Molybdenum is a stiff, high-melting, body-centred cubic metal, and metals of this kind can serve as pressure gauges. Once the volume is known as a function of pressure and temperature, a lattice constant measured by diffraction gives the pressure. At room temperature that relation is usually condensed into the zero-pressure volume V₀, the bulk modulus K₀ and its pressure derivative K₀′.

An experienced practitioner would go straight to r2SCAN here. LDA binds solids too tightly, and PBE tends to make 4d metals slightly too large and soft. PBEsol and AM05 usually give better volumes for solids. r2SCAN also uses the kinetic-energy density and can be expected to treat volume and stiffness together, at a moderate extra cost that hardly matters for a one-atom cell. Hybrid functionals are much dearer and often describe metals worse. A phonon calculation would add zero-point motion and temperature, which every level below lacks, as it does spin-orbit coupling, probably a minor matter for a 4d metal. PBE with a coarse mesh and a low cutoff serves as a cheap check on how much the choice matters.

The measurements come from "Thermal equation of state of Molybdenum determined from in situ synchrotron X-ray diffraction with laser-heated diamond anvil cells" (2016, doi:10.1038/srep19923). Molybdenum powder was compressed in neon up to 80 GPa at 300 K, with MgO as the internal pressure standard. All three values are parameters of one fit, so V₀ is not a direct reading at ambient pressure.

| quantity, as the paper describes it | measured | unit | conditions | method | source |
| --- | --- | --- | --- | --- | --- |
| cell volume: V0 of conventional cubic cell, third-order Birch-Murnaghan fit to 300 K compression data | 31.22 ± 0.08 | Å³ | room temperature | synchrotron XRD in diamond anvil cell | this paper |
| bulk modulus: isothermal K0, third-order Birch-Murnaghan fit to 300 K data | 273 ± 15 | GPa | room temperature | synchrotron XRD in diamond anvil cell | this paper |
| bulk modulus derivative: K0', third-order Birch-Murnaghan fit to 300 K data | 3.6 ± 0.4 | – | room temperature | synchrotron XRD in diamond anvil cell | this paper |

The calculations were run with VASP 6.6.1. After relaxation of the cell, the energy was computed at seven fixed volumes and fitted with the same third-order Birch-Murnaghan form. The r2SCAN run at the central volume follows. `METAGGA` selects the functional, and `ISIF = 2` holds the cell fixed.

Input file:

```
=== INCAR ===
PREC = Accurate
ENCUT = 600
EDIFF = 1E-7
ISMEAR = 1
SIGMA = 0.1
LREAL = False
LASPH = True
NELM = 80
ALGO = Normal
ISIF = 2
LWAVE = False
LCHARG = False
METAGGA = R2SCAN
LMIXTAU = True
IBRION = 2
NSW = 40
EDIFFG = -0.01
=== KPOINTS ===
regular mesh
0
Gamma
  16 16 16
=== POSCAR ===
Mo
1.0
   -1.5767947528      1.5767947528      1.5767947528
    1.5767947528     -1.5767947528      1.5767947528
    1.5767947528      1.5767947528     -1.5767947528
  Mo
     1
Direct
     0.0000000000000000    0.0000000000000000    0.0000000000000000
=== PAW datasets ===
Mo_sv (PBE set)
[the cell comes from an earlier relaxation]
```

Run as:

```
mpirun -np 1 vasp_std > vasp.out
```

What it prints ([...] marks what is left out):

```
--- OSZICAR ---
N       E                     dE             d eps       ncg     rms          rms(c)
[...]
DAV:  17    -0.260817568757E+02   -0.25675E-06   -0.39223E-08  1745   0.241E-03    0.115E-04
DAV:  18    -0.260817568498E+02    0.25899E-07   -0.15906E-09  1664   0.578E-04
   1 F= -.26081757E+02 E0= -.26081912E+02  d E =-.260818E+02
--- OUTCAR ---
The static configuration has the point symmetry O_h .
 Subroutine INISYM returns: Found 48 space group operations
 Found    145 irreducible k-points:
   k-points           NKPTS =    145   k-points in BZ     NKDIM =    145   number of bands    NBANDS=     11
[...]
  in kB       -0.0399572     -0.0399572     -0.0399572      0.0000000     -0.0000000      0.0000000
  external PRESSURE =      -0.0399572 kB  Pullay stress =       0.0000000 kB
[...]
 VOLUME and BASIS-vectors are now :
  energy-cutoff  :      600.00
  volume of cell :       15.68
      direct lattice vectors                 reciprocal lattice vectors
    -1.576794753  1.576794753  1.576794753     0.000000000  0.317098975  0.317098975
     1.576794753 -1.576794753  1.576794753     0.317098975  0.000000000  0.317098975
     1.576794753  1.576794753 -1.576794753     0.317098975  0.317098975  0.000000000
[...]
 POSITION                                       TOTAL-FORCE (eV/Angst)
      0.00000      0.00000      0.00000         0.000000      0.000000      0.000000
[...]
  FREE ENERGIE OF THE ION-ELECTRON SYSTEM (eV)
  free  energy   TOTEN  =       -26.0817568498 eV
  energy  without entropy=      -26.0822217298  energy(sigma->0) =      -26.08191181
[...]
 reached required accuracy - stopping structural energy minimisation
[...]
[table of the fit, gathered from the runs at each volume]
  V (A^3/cell)   E(sigma->0) (eV)   P (GPa)
      14.7405       -26.027699     19.39
      15.0542       -26.058617     12.22
      15.3678       -26.076250      5.79
      15.6814       -26.081912     -0.00
      15.9951       -26.076765     -5.20
      16.3087       -26.061936     -9.86
      16.6223       -26.038456    -14.02
```

The run used 1.7 min of wall time (96 s of CPU time) on 1 MPI rank of AMD EPYC 9R45 96, shared host; peak memory 0.14 GiB.

The external pressure is practically zero, so the cell is relaxed. Its printed volume belongs to the one-atom primitive cell and is doubled for the conventional one. K₀ and K₀′ come from the table at the end, which spans about −14 to +19 GPa, a far narrower range of compression than the experiment's.

The cheap check changes the mesh, the cutoff and the dataset along with the functional; `Mo` lacks the semicore electrons that `Mo_sv` treats as valence.

The input, as changes against the previous one (- removed, + added):

```diff
-INCAR: ENCUT = 600
+INCAR: ENCUT = 300
+INCAR: GGA = PE
-INCAR: LMIXTAU = T
-INCAR: METAGGA = R2SCAN
-KPOINTS: Gamma 16 16 16
+KPOINTS: Gamma 8 8 8
-POSCAR: -1.57679 1.57679 1.57679
-POSCAR: 1.57679 -1.57679 1.57679
-POSCAR: 1.57679 1.57679 -1.57679
+POSCAR: -1.57489 1.57489 1.57489
+POSCAR: 1.57489 -1.57489 1.57489
+POSCAR: 1.57489 1.57489 -1.57489
-PAW: Mo_sv (PBE set)
+PAW: Mo (PBE set)
```

Launched with:

```
mpirun -np 1 vasp_std > vasp.out
```

Printed output ([...] marks what is left out):

```
--- OSZICAR ---
N       E                     dE             d eps       ncg     rms          rms(c)
[...]
DAV:  13    -0.109239197309E+02   -0.13150E-06   -0.12448E-09   245   0.273E-04    0.303E-05
DAV:  14    -0.109239197238E+02    0.71054E-08   -0.54141E-11   231   0.808E-05
   1 F= -.10923920E+02 E0= -.10924022E+02  d E =-.109239E+02
--- OUTCAR ---
The static configuration has the point symmetry O_h .
 Subroutine INISYM returns: Found 48 space group operations
 Found     29 irreducible k-points:
   k-points           NKPTS =     29   k-points in BZ     NKDIM =     29   number of bands    NBANDS=      7
[...]
  in kB        0.1597727      0.1597727      0.1597727      0.0000000     -0.0000000      0.0000000
  external PRESSURE =       0.1597727 kB  Pullay stress =       0.0000000 kB
[...]
 VOLUME and BASIS-vectors are now :
  energy-cutoff  :      300.00
  volume of cell :       15.62
      direct lattice vectors                 reciprocal lattice vectors
    -1.574885898  1.574885898  1.574885898     0.000000000  0.317483318  0.317483318
     1.574885898 -1.574885898  1.574885898     0.317483318  0.000000000  0.317483318
     1.574885898  1.574885898 -1.574885898     0.317483318  0.317483318  0.000000000
[...]
 POSITION                                       TOTAL-FORCE (eV/Angst)
      0.00000      0.00000      0.00000         0.000000      0.000000      0.000000
[...]
  FREE ENERGIE OF THE ION-ELECTRON SYSTEM (eV)
  free  energy   TOTEN  =       -10.9239197238 eV
  energy  without entropy=      -10.9242278112  energy(sigma->0) =      -10.92402242
[...]
 reached required accuracy - stopping structural energy minimisation
[...]
[table of the fit, gathered from the runs at each volume]
  V (A^3/cell)   E(sigma->0) (eV)   P (GPa)
      14.6871       -10.867075     18.95
      14.9996       -10.898472     12.07
      15.3121       -10.917082      5.78
      15.6245       -10.924022      0.02
      15.9370       -10.919509     -5.17
      16.2495       -10.906066     -9.75
      16.5620       -10.884350    -13.83
```

Time: 4.1 s of wall time (3.1 s of CPU time) on 1 MPI rank of Intel Xeon Platinum 8488C (Sapphire Rapids), shared host; peak memory 0.11 GiB.

Its last table shows a flaw. The pressure vanishes at the central volume, yet the energy one step above it is 2.4 meV lower than one step below; with r2SCAN the difference is only 0.5 meV. The energy minimum therefore lies at a volume larger by roughly 0.2 % than the one where the stress vanishes, as happens when the plane-wave basis is too small.

The two levels compare with experiment as follows, with the bulk modulus shown for every level that has one.

| quantity | level | computed | measured | computed − measured | CPU time in min (processor) |
| --- | --- | --- | --- | --- | --- |
| Cell volume V₀ (Å³) | r2SCAN | 31.36 | 31.22 ± 0.08 | +0.14 (+0.5 %) | – |
|  | PBE, coarse k mesh, 300 eV | 31.25 |  | +0.03 (+0.1 %) | – |
| Bulk modulus K₀ (GPa) | PBE, coarse k mesh, 300 eV (equation of state) | 268.5 | 273 ± 15 | −4.5 (−1.6 %) | 0.34 (Xeon 8488C) |
|  | LDA (equation of state) | 291.3 |  | +18.3 (+6.7 %) | 2.2 (EPYC 7R13) |
|  | PBE (equation of state) | 261.4 |  | −11.6 (−4.2 %) | 3 (EPYC 7R13) |
|  | PBE+D3(BJ) (equation of state) | 278.3 |  | +5.3 (+1.9 %) | 2.8 (Xeon 8488C) |
|  | PBEsol (equation of state) | 281.9 |  | +8.9 (+3.3 %) | 1.2 (Xeon 6975P) |
|  | r2SCAN (equation of state) | 274.5 |  | +1.5 (+0.6 %) | 11 (EPYC 9R45) |
| Bulk modulus pressure derivative K₀′ | r2SCAN | 4.32 | 3.6 ± 0.4 | +0.72 (+19.9 %) | 11 (EPYC 9R45) |
|  | PBE, coarse k mesh, 300 eV | 4.62 |  | +1.02 (+28.4 %) | 0.34 (Xeon 8488C) |

The coarse PBE volume falls within the experimental error and the r2SCAN volume misses by nearly twice that error, but the coarse result is luck: PBE with the full settings gives 31.61 Å³. Nor is r2SCAN quite as close as it looks. Zero-point motion and warming to 300 K should expand this stiff metal by roughly 0.2 % in length, or 0.6 % in volume, so a static calculation ought to aim near 31 Å³. That leaves r2SCAN about 1 % too large. The reference volume that the paper adopts for its thermal fits, 31.14 Å³, would widen the gap slightly.

For K₀, every level except LDA lies within ±15 GPa. The coarse check is among them at the lowest cost, but its 268.5 GPa is no merit of PBE, which gives 261.4 GPa with the full settings. Among the levels with full settings the computed modulus falls steadily as the relaxed volume grows from LDA to PBE, so much of the spread probably reflects the volumes. The near-perfect r2SCAN figure carries little weight, because the same study obtains other moduli from its heated data: 231 ± 6 GPa from a thermodynamic fit and 255 ± 1 GPa from a Mie-Grüneisen-Debye fit, both with V₀ fixed; the authors note that the second form has been argued to be the sounder one. For earlier work they list, in that form and with the same fixed V₀, 260 GPa (itself a fixed value), 249 GPa and, from density-functional data, 245 GPa. These are parameters for ambient conditions, not static moduli like those computed here. Against 255 GPa, PBE with the full settings is about 6 GPa too high and r2SCAN about 20 GPa. Thermal softening of a few per cent would excuse the first and only part of the second. Against 231 GPa every level is at least 30 GPa too stiff.

The remaining levels complete the picture.

| quantity | level | computed | measured | computed − measured | CPU time in min (processor) |
| --- | --- | --- | --- | --- | --- |
| Cell volume V₀ (Å³) | LDA | 30.23 | 31.22 ± 0.08 | −0.99 (−3.2 %) | – |
|  | PBE | 31.61 |  | +0.39 (+1.2 %) | – |
|  | PBE+D3(BJ) | 30.71 |  | −0.51 (−1.6 %) | – |
|  | PBEsol | 30.68 |  | −0.54 (−1.7 %) | – |
|  | AM05 | 30.54 |  | −0.68 (−2.2 %) | – |
| Bulk modulus pressure derivative K₀′ | LDA | 3.93 | 3.6 ± 0.4 | +0.33 (+9.0 %) | 2.2 (EPYC 7R13) |
|  | PBE | 4.27 |  | +0.67 (+18.5 %) | 3 (EPYC 7R13) |
|  | PBE+D3(BJ) | 4.17 |  | +0.57 (+16.0 %) | 2.8 (Xeon 8488C) |
|  | PBEsol | 4.16 |  | +0.56 (+15.6 %) | 1.2 (Xeon 6975P) |

A planned RPBE relaxation did not finish in time and is absent. With the thermal allowance, PBEsol and PBE+D3(BJ) end about 1 % too small, as far off as r2SCAN on the other side. AM05 and PBE with the full settings do somewhat worse, and LDA is clearly too small. The other equations of state took fewer CPU minutes than r2SCAN's, though on other processors, so the figures give no ranking by cost. The choice of r2SCAN has not demonstrably paid.

All levels put K₀′ above 3.6, and only LDA comes within the error, with a volume and modulus that are both off. That is no case for LDA. The paper's three fits pair K₀ and K₀′ as 273 GPa with 3.6, 255 GPa with 4.25, and 231 GPa with 5.7: the softer the start, the steeper the stiffening. The low measured derivative is therefore plausibly the partner of a high modulus, and the levels with full settings other than LDA, at 4.16 to 4.32, sit close to the middle derivative, though with moduli above 255 GPa, so the pairing explains the low value only in part. The different pressure ranges may contribute too; computed volumes reaching 80 GPa would test that.

Pressure calibration is a further uncertainty. Multi-anvil data up to 31 GPa, on the same MgO scale, agree with the paper's room-temperature curve, and so does one set of calculated volumes. The authors find volumes from other experiments 1.6 % higher at 200 GPa and 0.8 % lower at 116 GPa than their own curve, which is extrapolated there, and suggest differing pressure scales as the reason. Such scales, they note, can disagree by as much as 4 GPa, which would be 5 % of the highest cold pressure, about the relative error of K₀.

The authors propose their equation of state as a pressure scale up to 100 GPa and 3000 K. That use rests on the whole curve, which can be sound even where its separate parameters are not. The measurement fixes the volume well enough to rule out LDA's cell. It can't choose between r2SCAN, PBEsol and PBE for the stiffness, and it can't establish K₀′ apart from the K₀ fitted with it.
